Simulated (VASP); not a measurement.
SrTl, 2 atoms in the cell. The structure is cubic, space group Pm-3m (No. 221). The conventional cell has a = 4.019 Å, b = 4.019 Å, c = 4.019 Å, α = 90.00°, β = 90.00°, γ = 90.00°. Around Sr (site symmetry m-3m) lie 8 Tl at 3.48 Å. Around Tl (site symmetry m-3m) lie 8 Sr at 3.48 Å. 

```yaml
Program: VASP 6.6.1
Task: single point
Functional: PBE
Potentials_or_basis: VASP PAW PBE potentials, release 64 (Sr_sv, Tl_d)
Cutoff: 520 eV
k_mesh: 8 × 8 × 8
Occupations: fermi-dirac, width 0.0687 eV
Spin: no spin polarisation
Dipole_correction: no
Further_INCAR_settings: ALGO = Fast; EDIFF = 1e-06; NBANDS = 18
```

Potentials or basis: VASP PAW PBE potentials, release 64 (Sr_sv, Tl_d).

The run is started by

```console
$ cat potpaw_PBE.64/Sr_sv/POTCAR potpaw_PBE.64/Tl_d/POTCAR > POTCAR
$ mpirun -np 1 vasp_std > vasp.out
```

Hardware: 1 thread of AMD EPYC 7571 (shared host).

How long does it take, and how much memory?

Run time: 73 s on 1 thread of AMD EPYC 7571 (shared host), peak memory 0.16 GiB. Counts: scf iterations 15, k points 35.
